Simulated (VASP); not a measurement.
Wanted: the native input for a VASP 6.6.1 run.

```
Task                   : single point
Functional             : r2SCAN
Potentials or basis    : VASP PAW PBE potentials, release 64 (Ca_sv, Cl)
Cutoff                 : 520 eV
k mesh                 : 6 × 6 × 6
Occupations            : gaussian, width 0.02 eV
Spin                   : no spin polarisation
Dipole correction      : no
Further INCAR settings : ALGO = Normal; EDIFF = 1e-07; NBANDS = 19
```

The system is CaCl2.

```
Ca Cl
1.0
     0.00000    3.34995    3.34995
     3.34995    0.00000    3.34995
     3.34995    3.34995    0.00000
Ca Cl
1 2
Direct
  0.00000 0.00000 0.00000
  0.25000 0.25000 0.25000
  0.75000 0.75000 0.75000
```

The cell comes from a database or a generator and needn't be the stable form of this composition.

The input as run:

POSCAR

```
CaCl2
1.0
    0.0000000000      3.3499451919      3.3499451919
    3.3499451919      0.0000000000      3.3499451919
    3.3499451919      3.3499451919      0.0000000000
Ca Cl
1 2
Direct
    0.0000000000      0.0000000000      0.0000000000
    0.2500000000      0.2500000000      0.2500000000
    0.7500000000      0.7500000000      0.7500000000
```

INCAR.step1

```
PREC = Accurate
ENCUT = 520
ISMEAR = 0
SIGMA = 0.02
LREAL = False
LASPH = True
NELM = 100
NBANDS = 19
GGA = PE
ALGO = Normal
EDIFF = 1E-4
LWAVE = True
LCHARG = False
```

INCAR.step2

```
PREC = Accurate
ENCUT = 520
EDIFF = 1E-7
ISMEAR = 0
SIGMA = 0.02
LREAL = False
LASPH = True
NELM = 100
ALGO = Normal
ISIF = 2
LWAVE = False
LCHARG = False
METAGGA = R2SCAN
LMIXTAU = True
NBANDS = 19
ISTART = 1
```

KPOINTS

```
regular mesh
0
Gamma
  6 6 6
```

Potentials or basis: VASP PAW PBE potentials, release 64 (Ca_sv, Cl).

The run is started by

```bash
$ cat potpaw_PBE.64/Ca_sv/POTCAR potpaw_PBE.64/Cl/POTCAR > POTCAR
$ cp INCAR.step1 INCAR
$ mpirun -np 1 vasp_std > vasp.out
$ cp INCAR.step2 INCAR
$ mpirun -np 1 vasp_std > vasp.out
```

It gave:

| Property | Result |
| --- | --- |
| Pressure | 0.1 GPa |
| Band gap on the k mesh | 5.39 eV, direct |

Caveat: the PAW data sets were made with another functional, which shifts forces and pressure a little.

It took 79 s on 1 thread of AMD EPYC 9R45 (Zen 5), with other jobs on the host, peak memory 0.18 GiB.
